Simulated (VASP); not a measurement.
# LiCa3 (I4/mmm) in VASP: notebook

The runs below take LiCa3 through single point, with r2SCAN.

Everything below comes from runs of VASP 6.6.1. Logs are shortened: lines on timing, memory, paths and dates and some standing lists are left out, and cuts for length are marked.

## 1. The cell of the first run

It takes space group I4/mmm (No. 139, tetragonal). Conventional cell: a = 5.199 Å, b = 5.199 Å, c = 11.120 Å, α = 90.00°, β = 90.00°, γ = 90.00°. Li (site symmetry 4/mmm) has 12 Ca at 3.68 to 3.81 Å within 4.8 Å. Ca (site symmetry -4m2) has 8 Ca at 3.68 to 3.81 Å and 4 Li at 3.81 Å within 4.8 Å. Within 4.8 Å of Ca (site symmetry 4/mmm) lie 4 Li at 3.68 Å and 8 Ca at 3.81 Å.

## 2. Single point, r2SCAN

Contents of POSCAR:

```
LiCa3
1.0
   -2.5993260000      2.5993260000      5.5599290000
    2.5993260000     -2.5993260000      5.5599290000
    2.5993260000      2.5993260000     -5.5599290000
Li Ca
1 3
Direct
    0.0000000000      0.0000000000      0.0000000000
    0.7500000000      0.2500000000      0.5000000000
    0.2500000000      0.7500000000      0.5000000000
    0.5000000000      0.5000000000      0.0000000000
```

Contents of INCAR.step1:

```
PREC = Accurate ; ENCUT = 830
ISMEAR = -1 ; SIGMA = 0.1
LREAL = False ; LASPH = True
NELM = 120 ; NBANDS = 24
GGA = PE ; ALGO = Normal
EDIFF = 1E-5 ; LWAVE = True
LCHARG = False ; GGA_COMPAT = False
```

Contents of INCAR.step2:

```
PREC = Accurate ; ENCUT = 830
EDIFF = 1E-6 ; ISMEAR = -1
SIGMA = 0.1 ; LREAL = False
LASPH = True ; NELM = 120
ALGO = Normal ; ISIF = 2
LWAVE = False ; LCHARG = False
METAGGA = R2SCAN ; LMIXTAU = True
NBANDS = 24 ; ISTART = 1
GGA_COMPAT = False
```

Contents of KPOINTS:

```
regular mesh
0
Gamma
  5 5 5
```

Potentials or basis: VASP PAW PBE potentials, release 64 (Li_sv, Ca_sv).

On the command line:

```
$ cat potpaw_PBE.64/Li_sv/POTCAR potpaw_PBE.64/Ca_sv/POTCAR > POTCAR
$ cp INCAR.step1 INCAR
$ mpirun -np 1 vasp_std > vasp.out
$ cp INCAR.step2 INCAR
$ mpirun -np 1 vasp_std > vasp.out
```

OUTCAR:

```text
PREC = Accurate
   ENCUT = 830
   EDIFF = 1E-6
   ISMEAR = -1
   LREAL = False
   LASPH = True
   NELM = 120
   ISIF = 2
   METAGGA = R2SCAN
   ISTART = 1

 ion  position               nearest neighbor table
   1  0.000  0.000  0.000-
   2  0.750  0.250  0.500-
   3  0.250  0.750  0.500-
   4  0.500  0.500  0.000-

  LATTYP: Found a body centered tetragonal cell.
 ALAT       =     5.1986520000
 C/A-ratio  =     2.1389887225

  Lattice vectors:

 A1 = (  -2.5993260000,   2.5993260000,   5.5599290000)
 A2 = (   2.5993260000,  -2.5993260000,   5.5599290000)
 A3 = (   2.5993260000,   2.5993260000,  -5.5599290000)

Analysis of symmetry for initial positions (statically):
=====================================================================
 Subroutine PRICEL returns:
 Original cell was already a primitive cell.

 Routine SETGRP: Setting up the symmetry group for a
 body centered tetragonal supercell.

 Subroutine GETGRP returns: Found 16 space group operations
 (whereof 16 operations were pure point group operations)
 out of a pool of 16 trial point group operations.

The static configuration has the point symmetry D_4h.

Analysis of symmetry for dynamics (positions and initial velocities):
=====================================================================
 Subroutine PRICEL returns:
 Original cell was already a primitive cell.

 Routine SETGRP: Setting up the symmetry group for a
 body centered tetragonal supercell.

 Subroutine GETGRP returns: Found 16 space group operations
 (whereof 16 operations were pure point group operations)
 out of a pool of 16 trial point group operations.

The dynamic configuration has the point symmetry D_4h.

 Subroutine INISYM returns: Found 16 space group operations
 (whereof 16 operations are pure point group operations),
 and found     1 'primitive' translations

----------------------------------------------------------------------------------------

                                     Primitive cell

  volume of cell :     150.2625

  direct lattice vectors                    reciprocal lattice vectors
    -2.599326000  2.599326000  5.559929000     0.000000000  0.192357557  0.089929206
     2.599326000 -2.599326000  5.559929000     0.192357557  0.000000000  0.089929206
     2.599326000  2.599326000 -5.559929000     0.192357557  0.192357557  0.000000000

  length of vectors
     6.665268321  6.665268321  6.665268321     0.212340980  0.212340980  0.272034666

  position of ions in fractional coordinates (direct lattice)
     0.000000000  0.000000000  0.000000000
     0.750000000  0.250000000  0.500000000
     0.250000000  0.750000000  0.500000000
     0.500000000  0.500000000  0.000000000

  ion indices of the primitive-cell ions
   primitive index   ion index
                 1           1
                 2           2
                 3           3
                 4           4

----------------------------------------------------------------------------------------

 KPOINTS: regular mesh

Automatic generation of k-mesh.
 Grid dimensions read from file:
 generate k-points for:    5    5    5

 Generating k-lattice:

  Cartesian coordinates                     Fractional coordinates (reciprocal lattice)
     0.000000000  0.038471511  0.017985841     0.200000000 -0.000000000  0.000000000
     0.038471511  0.000000000  0.017985841    -0.000000000  0.200000000  0.000000000
     0.038471511  0.038471511  0.000000000     0.000000000  0.000000000  0.200000000

  Length of vectors
     0.042468196  0.042468196  0.054406933

  Shift w.r.t. Gamma in fractional coordinates (k-lattice)
     0.000000000  0.000000000  0.000000000

 Subroutine IBZKPT returns following result:
 ===========================================

 Found     18 irreducible k-points:

 Following reciprocal coordinates:
            Coordinates               Weight
  0.000000  0.000000  0.000000      1.000000
  0.200000  0.000000 -0.000000      8.000000
  0.400000 -0.000000  0.000000      8.000000
  0.200000  0.200000 -0.000000      8.000000
  0.400000  0.200000  0.000000     16.000000
 -0.400000  0.200000 -0.000000     16.000000
[... 10 lines left out ...]
 -0.400000  0.400000  0.400000      4.000000
 -0.400000 -0.400000  0.400000      2.000000
   k-points           NKPTS =     18   k-points in BZ     NKDIM =     18   number of bands    NBANDS=     24
   number of dos      NEDOS =    301   number of ions     NIONS =      4
   total plane-waves  NPLWV = 262144
   dimension x,y,z NGX =    64 NGY =   64 NGZ =   64
   dimension x,y,z NGXF=   128 NGYF=  128 NGZF=  128
   ions per type =               1   3
   NGX,Y,Z   is equivalent  to a cutoff of  15.96, 15.96, 15.96 a.u.
   NGXF,Y,Z  is equivalent  to a cutoff of  31.93, 31.93, 31.93 a.u.
 SYSTEM =  unknown system
   PREC   = accura    normal or accurate (medium, high low for compatibility)
   ISTART =      1    job   : 0-new  1-cont  2-samecut
   ICHARG =      0    charge: 1-file 2-atom 10-const
   ISPIN  =      1    spin polarized calculation?
   LNONCOLLINEAR =      F non collinear calculations
   LSORBIT =      F    spin-orbit coupling
   LASPH  =      T    aspherical Exc in radial PAW
   ENCUT  =  830.0 eV  61.00 Ry    7.81 a.u.  15.66 15.66 15.66*2*pi/ulx,y,z
   NELM   =    120;   NELMIN=  2; NELMDL=  0     # of ELM steps
   EDIFF  = 0.1E-05   stopping-criterion for ELM
   LREAL  =      F    real-space projection
   EDIFFG = 0.1E-04   stopping-criterion for IOM
   NSW    =      0    number of steps for IOM
   IBRION =     -1    ionic relax: 0-MD 1-quasi-New 2-CG
   NFREE  =      0    steps in history (QN), initial steepest desc. (CG)
   ISIF   =      2    stress and relaxation
   ISYM   =      2    0-nonsym 1-usesym 2-fastsym
   POTIM  = 0.5000    time-step for ionic-motion
   TEBEG  =    0.0;   TEEND  =   0.0 temperature during run
   PSTRESS=    0.0 pullay stress
   NELECT =      33.0000    total number of electrons
   NUPDOWN=      -1.0000    fix difference up-down
   EMIN   =  10.00;   EMAX   =-10.00  energy-range for DOS
   EFERMI =   0.00;   METHOD = LEGACY
   ISMEAR =    -1;   SIGMA  =   0.10  broadening in eV -4-tet -1-fermi 0-gaus
   EFERMI_NEDOS =   21; number of points for ismear=-14 and -15
   IALGO  =     38    algorithm
   IMIX   =      4    mixing-type and parameters
     AMIX     =   0.40;   BMIX     =  1.00
     AMIX_MAG =   1.60;   BMIX_MAG =  1.00
  volume/ion in A,a.u.               =      37.57       253.51
  Fermi-wavevector in a.u.,A,eV,Ry     =   0.987710  1.866500 13.273436  0.975570
  Thomas-Fermi vector in A             =   2.119183
   LORBIT       =      0    0 simple, 1 ext, 2 COOP (PROOUT), +10 PAW based schemes
   METAGGA = R2SCAN    functional components
   LHFCALC =     F    Hartree Fock is set to
   AEXX    =    0.0000 exact exchange contribution
   IVDW    =     0    specifies the selected vdW correction
   LEPSILON=     F    determine dielectric tensor
   LRPA    =     F    only Hartree local field effects (RPA)
 non-spin polarized calculation
  energy-cutoff  :      830.00
  volume of cell :      150.26
 maximum number of plane-waves:      8182
   NGX = 31   NGY = 31   NGZ = 31

 number of electron      33.0000002 magnetization

 Free energy of the ion-electron system (eV)
  ---------------------------------------------------
  ext. energy  EPLUGINS =         0.00000000
  ---------------------------------------------------
  free energy    TOTEN  =       -23.25999542 eV

  energy without entropy =      -23.13950545  energy(sigma->0) =      -23.19975044

 E-fermi :   1.7347     XC(G=0):  -8.0318

 val. band max:        1.6701454622   @ k =  -0.2000   0.2000   0.0000
 cond. band min:       1.7351894728   @ k =   0.4000   0.2000   0.0000
 fundamental gap:      0.0650440106
 Fermi energy:         1.7346920438

 k-point     1 :       0.0000    0.0000    0.0000
  band No.  band energies     occupation
      1     -46.4942      2.00000
      2     -42.1537      2.00000
      3     -42.0728      2.00000
      4     -42.0530      2.00000
      5     -22.3004      2.00000
      6     -22.2595      2.00000
[... 16 lines left out ...]
     23       3.2609      0.00000
     24       4.9230      0.00000

 k-point     2 :       0.2000    0.0000   -0.0000
  band No.  band energies     occupation
      1     -46.4942      2.00000
      2     -42.1534      2.00000
      3     -42.0711      2.00000
      4     -42.0550      2.00000
      5     -22.2962      2.00000
      6     -22.2663      2.00000
[... 16 lines left out ...]
     23       3.4434      0.00000
     24       4.8962      0.00000

 k-point     3 :       0.4000   -0.0000    0.0000
  band No.  band energies     occupation
      1     -46.4942      2.00000
      2     -42.1528      2.00000
      3     -42.0664      2.00000
      4     -42.0601      2.00000
      5     -22.2880      2.00000
      6     -22.2700      2.00000
[... 16 lines left out ...]
     23       3.9885      0.00000
     24       4.3687      0.00000

 k-point     4 :       0.2000    0.2000   -0.0000
  band No.  band energies     occupation
      1     -46.4942      2.00000
      2     -42.1530      2.00000
      3     -42.0698      2.00000
      4     -42.0566      2.00000
      5     -22.2916      2.00000
      6     -22.2720      2.00000
[... 16 lines left out ...]
     23       3.7303      0.00000
     24       4.5368      0.00000

 k-point     5 :       0.4000    0.2000    0.0000
  band No.  band energies     occupation
      1     -46.4942      2.00000
      2     -42.1526      2.00000
      3     -42.0659      2.00000
      4     -42.0607      2.00000
      5     -22.2891      2.00000
      6     -22.2771      2.00000
[... 16 lines left out ...]
     23       4.0095      0.00000
     24       4.3396      0.00000

 k-point     6 :      -0.4000    0.2000   -0.0000
  band No.  band energies     occupation
      1     -46.4942      2.00000
      2     -42.1528      2.00000
      3     -42.0657      2.00000
      4     -42.0608      2.00000
      5     -22.2959      2.00000
      6     -22.2765      2.00000
[... 16 lines left out ...]
     23       4.1663      0.00000
     24       4.5730      0.00000
[... 217 lines left out ...]
 k-point    15 :      -0.2000   -0.4000    0.2000
  band No.  band energies     occupation
      1     -46.4942      2.00000
      2     -42.1529      2.00000
      3     -42.0716      2.00000
      4     -42.0550      2.00000
      5     -22.2795      2.00000
      6     -22.2733      2.00000
[... 16 lines left out ...]
     23       3.7207      0.00000
     24       4.5014      0.00000

 k-point    16 :      -0.2000   -0.2000    0.2000
  band No.  band energies     occupation
      1     -46.4942      2.00000
      2     -42.1533      2.00000
      3     -42.0732      2.00000
      4     -42.0530      2.00000
      5     -22.2889      2.00000
      6     -22.2701      2.00000
[... 16 lines left out ...]
     23       3.2366      0.00000
     24       4.9209      0.00000

 k-point    17 :      -0.4000    0.4000    0.4000
  band No.  band energies     occupation
      1     -46.4942      2.00000
      2     -42.1525      2.00000
      3     -42.0720      2.00000
      4     -42.0550      2.00000
      5     -22.2796      2.00000
      6     -22.2774      2.00000
[... 16 lines left out ...]
     23       4.1522      0.00000
     24       4.3457      0.00000

 k-point    18 :      -0.4000   -0.4000    0.4000
  band No.  band energies     occupation
      1     -46.4942      2.00000
      2     -42.1527      2.00000
      3     -42.0739      2.00000
      4     -42.0530      2.00000
      5     -22.2808      2.00000
      6     -22.2808      2.00000
[... 16 lines left out ...]
     23       3.8902      0.00000
     24       4.6664      0.00000

------------------------ aborting loop because EDIFF is reached ----------------------------------------

  FORCE on cell =-STRESS in cart. coord.  units (eV):
  Direction    XX          YY          ZZ          XY          YZ          ZX
  --------------------------------------------------------------------------------------
  -------------------------------------------------------------------------------------
  Total        0.7004043      0.7004043      0.3165313      0.0000000      0.0000000      0.0000000
  in kB        7.4680744      7.4680744      3.3750212      0.0000000      0.0000000      0.0000000
  external PRESSURE =       6.1037233 kB  Pullay stress =       0.0000000 kB

 VOLUME and BASIS-vectors are now :
 -----------------------------------------------------------------------------
  energy-cutoff  :      830.00
  volume of cell :      150.26
      direct lattice vectors                 reciprocal lattice vectors
    -2.599326000  2.599326000  5.559929000     0.000000000  0.192357557  0.089929206
     2.599326000 -2.599326000  5.559929000     0.192357557  0.000000000  0.089929206
     2.599326000  2.599326000 -5.559929000     0.192357557  0.192357557  0.000000000

 POSITION                                       TOTAL-FORCE (eV/Angst)
 -----------------------------------------------------------------------------------
      0.00000      0.00000      0.00000        -0.000000     -0.000000     -0.000000
     -0.00000      2.59933      2.77996         0.000000      0.000000     -0.000000
      2.59933     -0.00000      2.77996        -0.000000     -0.000000      0.000000
      0.00000      0.00000      5.55993        -0.000000     -0.000000     -0.000000
 -----------------------------------------------------------------------------------
    total drift:                               -0.000000     -0.000000     -0.000000

  FREE ENERGIE OF THE ION-ELECTRON SYSTEM (eV)
  ---------------------------------------------------
  free  energy   TOTEN  =       -23.2599954210 eV

  energy  without entropy=      -23.1395054548  energy(sigma->0) =      -23.19975044
```

Wall time 7.8 min (1 thread of Intel Xeon 6975P-C (Granite Rapids), shared host); peak memory 0.69 GiB.

What came out:

```yaml
Free_energy: -23.2600 eV
Pressure: 0.6 GPa
Band_gap_on_the_k_mesh: zero (an odd number of electrons rules out a gap without spin polarisation)
```

Levels at points of the mesh, in eV from the Fermi level:
| k point | band 12 | band 13 | band 14 | band 15 | band 16 | band 17 | band 18 | band 19 | band 20 | band 21 |
| --- | --- | --- | --- | --- | --- | --- | --- | --- | --- | --- |
| (0.00, 0.00, 0.00) | -23.84 | -23.84 | -4.20 | -0.21 | 0.04 | 0.64 | 0.84 | 0.84 | 1.23 | 1.24 |

Caveat: the PAW data sets were made with another functional, which shifts forces and pressure a little.

## 3. Single point, r2SCAN

POSCAR is that of step 2.

Contents of INCAR.step1:

```
SYSTEM = LiCa3
PREC = Accurate ; ENCUT = 830
ISMEAR = -1 ; SIGMA = 0.1
LREAL = .False. ; LASPH = .True.
NELM = 120 ; NBANDS = 24
GGA = PE ; ALGO = Normal
EDIFF = 1E-5 ; LWAVE = .True.
LCHARG = .False. ; GGA_COMPAT = .False.
```

Contents of INCAR.step2:

```
SYSTEM = LiCa3
PREC = Accurate ; ENCUT = 830
EDIFF = 1E-6 ; ISMEAR = -1
SIGMA = 0.1 ; LREAL = .False.
LASPH = .True. ; NELM = 120
ALGO = Normal ; ISIF = 2
LWAVE = .False. ; LCHARG = .False.
METAGGA = R2SCAN ; LMIXTAU = .True.
NBANDS = 24 ; ISTART = 1
GGA_COMPAT = .False.
```

Contents of KPOINTS:

```
Automatic mesh
0
Gamma
  6 6 6
  0 0 0
```

Potentials or basis: VASP PAW PBE potentials, release 64 (Li_sv, Ca_sv).

On the command line:

```
$ cat potpaw_PBE.64/Li_sv/POTCAR potpaw_PBE.64/Ca_sv/POTCAR > POTCAR
$ cp INCAR.step1 INCAR
$ mpirun -np 1 vasp_std > vasp.out
$ cp INCAR.step2 INCAR
$ mpirun -np 1 vasp_std > vasp.out
```

It took 11 min on 1 thread of Intel Xeon 6975P-C (Granite Rapids), shared host; peak memory 0.73 GiB.

Results (log left out):

- Free energy: -23.2543 eV
- Pressure: 0.6 GPa
- Band gap on the k mesh: zero (an odd number of electrons rules out a gap without spin polarisation)

Stress tensor (GPa, compression positive):
```
0.64 0.00 0.00
0.00 0.64 0.00
0.00 0.00 0.40
```

Levels at points of the mesh, in eV from the Fermi level:
```tsv
k point	band 14	band 15	band 16	band 17	band 18	band 19
(0.00, 0.00, 0.00)	-4.21	-0.22	0.04	0.63	0.83	0.83
(0.50, 0.00, 0.00)	-2.53	-2.19	-0.52	-0.14	0.81	0.96
(0.50, 0.50, 0.00)	-1.47	-1.22	-0.67	-0.50	-0.19	-0.17
(0.50, 0.50, 0.50)	-3.03	-2.67	-0.37	0.44	1.12	1.12
```

Caveat: the PAW data sets were made with another functional, which shifts forces and pressure a little.

The gap in the log of VASP goes by the Fermi energy; the results here count the filled bands.